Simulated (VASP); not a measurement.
# Energy against moment in Al2Cu (Khatyrkite), part 3 of 3

What does it cost to change the moment of Al2Cu (Khatyrkite)? The start is a cell from a database of measured crystal structures.

VASP 6.6.1, plane waves and PAW; the level of theory is named at each step.

So far. Step 8 (Fixed spin moment, fixed moment 1.71): Energy at zero smearing: -22.83429 eV. Step 8 (Fixed spin moment, fixed moment 1.71): The run ends at a pressure of 0.47 GPa, with forces up to 0.063 eV/Å.

## (9) Fixed spin moment, fixed moment 2.06

Level of this step: PBE, spin-polarised, total moment fixed; plane waves and PAW (Cu, Al) (VASP).

Contents of INCAR:

```
SYSTEM = Al2Cu
PREC = Accurate
ENCUT = 360
EDIFF = 1E-06
NELM = 150
ISMEAR = 1
SIGMA = 0.1
LREAL = .FALSE.
ALGO = Normal
GGA = PE
NBANDS = 26
ISPIN = 2
MAGMOM = 1.03 1.03 0 0 0 0
LASPH = .TRUE.
LMAXMIX = 4
LORBIT = 11
LWAVE = .FALSE.
LCHARG = .FALSE.
AMIX = 0.2
BMIX = 1E-04
AMIX_MAG = 0.8
BMIX_MAG = 1E-04
NUPDOWN = 2.06
```

Contents of POSCAR:

```
Al2Cu
1.0
   -3.0335000000      3.0335000000      2.4385000000
    3.0335000000     -3.0335000000      2.4385000000
    3.0335000000      3.0335000000     -2.4385000000
Cu Al
2 4
Direct
    0.2500000000      0.2500000000      0.0000000000
    0.7500000000      0.7500000000      0.0000000000
    0.3419000000      0.1581000000      0.5000000000
    0.8419000000      0.3419000000      0.1838000000
    0.6581000000      0.8419000000      0.5000000000
    0.1581000000      0.6581000000      0.8162000000
```

Contents of KPOINTS:

```
Automatic mesh
0
Gamma
7 7 7
0 0 0
```

The projector-augmented-wave data sets are Cu and Al (PBE family, release 64).

Launch:

```sh
> mpirun -np 1 vasp_std
```

The program printed:

```text
[... set-up lines as in an earlier step ...]
 entering main loop
       N       E                     dE             d eps       ncg     rms          rms(c)
DAV:   1     0.159973924919E+03    0.15997E+03   -0.10543E+04  4168   0.108E+03
DAV:   2    -0.181437936671E+02   -0.17812E+03   -0.16611E+03  4184   0.249E+02
DAV:   3    -0.270359405090E+02   -0.88921E+01   -0.83843E+01  5404   0.741E+01
DAV:   4    -0.272820633748E+02   -0.24612E+00   -0.24495E+00  6106   0.106E+01
[...]
DAV:  14    -0.225814732147E+02    0.66851E-04   -0.92726E-05  6432   0.254E-01    0.368E-02
DAV:  15    -0.225814784869E+02   -0.52722E-05   -0.30417E-05  6584   0.844E-02    0.950E-03
DAV:  16    -0.225814786583E+02   -0.17142E-06   -0.24894E-06  3212   0.287E-02
   1 F= -.22581479E+02 E0= -.22580985E+02  d E =-.147999E-02  mag=     2.0600
```

Elapsed: 2.5 min, on 1 MPI rank of AMD EPYC 7R43, shared host; peak memory 0.21 GiB.

From OUTCAR (step 9):

```text
  Total        0.1128517      0.1128517      1.1113009      0.0000000     -0.0000000      0.0000000
  in kB        2.0144108      2.0144108     19.8367953      0.0000000     -0.0000000      0.0000000
  external PRESSURE =       7.9552057 kB  Pullay stress =       0.0000000 kB

 POSITION                                       TOTAL-FORCE (eV/Angst)
 -----------------------------------------------------------------------------------
      0.00000      0.00000      1.21925         0.000000      0.000000     -0.000000
      0.00000      0.00000      3.65775         0.000000      0.000000     -0.000000
      0.95919      2.07431      0.00000         0.050197     -0.050197     -0.000000
     -0.95919      2.07431      2.43850        -0.050197     -0.050197      0.000000
      2.07431      0.95919      2.43850        -0.050197      0.050197     -0.000000
      3.99269      0.95919     -0.00000         0.050197      0.050197     -0.000000
 -----------------------------------------------------------------------------------
    total drift:                               -0.000000     -0.000000     -0.000000

  FREE ENERGIE OF THE ION-ELECTRON SYSTEM (eV)
  ---------------------------------------------------
  free  energy   TOTEN  =       -22.5814786583 eV

  energy  without entropy=      -22.5799986716  energy(sigma->0) =      -22.58098533

 magnetization (x)
# of ion       s       p       d       tot
------------------------------------------
    1        0.018   0.068   0.108   0.194
    2        0.018   0.068   0.108   0.194
    3        0.036   0.066   0.000   0.102
    4        0.036   0.066   0.000   0.102
    5        0.036   0.066   0.000   0.102
    6        0.036   0.066   0.000   0.102
--------------------------------------------------
tot          0.181   0.400   0.215   0.796

[... 2 parts as in an earlier step ...]

[... 1 further part left out ...]
[key lines of the parts left out:]
E-fermi :   7.3153
```

Spin moment in the PAW sphere by atom:

| atom | spin moment in the PAW sphere (μB) |
| --- | --- |
| Cu1 | 0.194 |
| Cu2 | 0.194 |
| Al3 | 0.102 |
| Al4 | 0.102 |
| Al5 | 0.102 |
| Al6 | 0.102 |

Energy at zero smearing: -22.58099 eV.

The run ends at a pressure of 0.80 GPa, with forces up to 0.071 eV/Å.

## (10) Fixed spin moment, fixed moment 2.4

Changes to INCAR since step 9:

```diff
@@ -12,3 +12,3 @@
 ISPIN = 2
-MAGMOM = 1.03 1.03 0 0 0 0
+MAGMOM = 1.2 1.2 0 0 0 0
 LASPH = .TRUE.
@@ -22,2 +22,2 @@
 BMIX_MAG = 1E-04
-NUPDOWN = 2.06
+NUPDOWN = 2.4
```

POSCAR is that of step 9.

KPOINTS is that of step 9.

Launch:

```sh
> mpirun -np 1 vasp_std
```

The program printed:

```text
[... set-up lines as in an earlier step ...]
 entering main loop
       N       E                     dE             d eps       ncg     rms          rms(c)
DAV:   1     0.160104430002E+03    0.16010E+03   -0.10550E+04  4168   0.108E+03
DAV:   2    -0.178166530314E+02   -0.17792E+03   -0.16626E+03  4184   0.250E+02
DAV:   3    -0.267622809856E+02   -0.89456E+01   -0.84823E+01  5402   0.742E+01
DAV:   4    -0.270118778026E+02   -0.24960E+00   -0.24844E+00  6098   0.107E+01
[...]
DAV:  15    -0.222861544264E+02   -0.32834E-05   -0.62408E-05  6642   0.113E-01    0.168E-02
DAV:  16    -0.222861556146E+02   -0.11882E-05   -0.64140E-06  4730   0.479E-02    0.533E-03
DAV:  17    -0.222861561290E+02   -0.51443E-06   -0.58250E-07  2534   0.174E-02
   1 F= -.22286156E+02 E0= -.22285742E+02  d E =-.124354E-02  mag=     2.4000
```

Wall time 2.6 min (1 MPI rank); peak memory 0.21 GiB.

From OUTCAR (step 10):

```text
  Total        0.5627003      0.5627003      1.1666068      0.0000000      0.0000000     -0.0000000
  in kB       10.0442376     10.0442376     20.8240096      0.0000000      0.0000000     -0.0000000
  external PRESSURE =      13.6374949 kB  Pullay stress =       0.0000000 kB

 POSITION                                       TOTAL-FORCE (eV/Angst)
 -----------------------------------------------------------------------------------
      0.00000      0.00000      1.21925         0.000000     -0.000000     -0.000000
      0.00000      0.00000      3.65775        -0.000000     -0.000000     -0.000000
      0.95919      2.07431      0.00000         0.039192     -0.039192     -0.000000
     -0.95919      2.07431      2.43850        -0.039192     -0.039192      0.000000
      2.07431      0.95919      2.43850        -0.039192      0.039192      0.000000
      3.99269      0.95919     -0.00000         0.039192      0.039192     -0.000000
 -----------------------------------------------------------------------------------
    total drift:                               -0.000000     -0.000000     -0.000000

  FREE ENERGIE OF THE ION-ELECTRON SYSTEM (eV)
  ---------------------------------------------------
  free  energy   TOTEN  =       -22.2861561290 eV

  energy  without entropy=      -22.2849125863  energy(sigma->0) =      -22.28574161

 magnetization (x)
# of ion       s       p       d       tot
------------------------------------------
    1        0.021   0.076   0.127   0.224
    2        0.021   0.076   0.127   0.224
    3        0.043   0.076   0.000   0.119
    4        0.043   0.076   0.000   0.119
    5        0.043   0.076   0.000   0.119
    6        0.043   0.076   0.000   0.119
--------------------------------------------------
tot          0.212   0.456   0.254   0.922

[... 2 parts as in an earlier step ...]

[... 1 further part left out ...]
[key lines of the parts left out:]
E-fermi :   7.1506
```

Energy at zero smearing: -22.28574 eV.

The run ends at a pressure of 1.36 GPa, with forces up to 0.055 eV/Å.

## (11) Summary

This step: fixed spin moments, PBE; plane waves and PAW (VASP 6.6.1).

This step runs nothing: it gathers the runs above.

Numbers from this step:

| Item | Value |
| --- | --- |
| free moment | 0 μB |
| magnetic energy | 4.00e-5 meV/magnetic atom |

Table of energy above the free run by moment of the cell:

| moment of the cell (μB) | energy above the free run (meV/magnetic atom) |
| --- | --- |
| 0.000 | 0 |
| 0.340 | 22.4 |
| 0.690 | 65.2 |
| 1.030 | 118 |
| 1.370 | 190 |
| 1.710 | 282 |
| 2.060 | 409 |
| 2.400 | 556 |

## (12) Results

| Item | Value |
| --- | --- |
| free moment | 0 μB |

In words: Left free, the cell holds 0.00 μB. Forcing 2.4 μB costs 556 meV a magnetic atom. The cell is non-magnetic at this level.

[Lines on the potential files, build, host, timing and source positions are cut from VASP's logs without a mark.]

[Logs are printed without paths, hosts, clocks, repeated set-up lines and the standing remarks that a program may print on its own settings, such as how far it seeks lower states.]

[Hosts, paths, dates, database ids (printed as entryN), source tags and the programs' standing remarks are cut or masked in the printed files.]

[Runs that stopped without an error message from VASP are left out.]

[In band tables of VASP the shares of atoms and orbitals are scaled to a sum of 1 inside the atoms' spheres.]
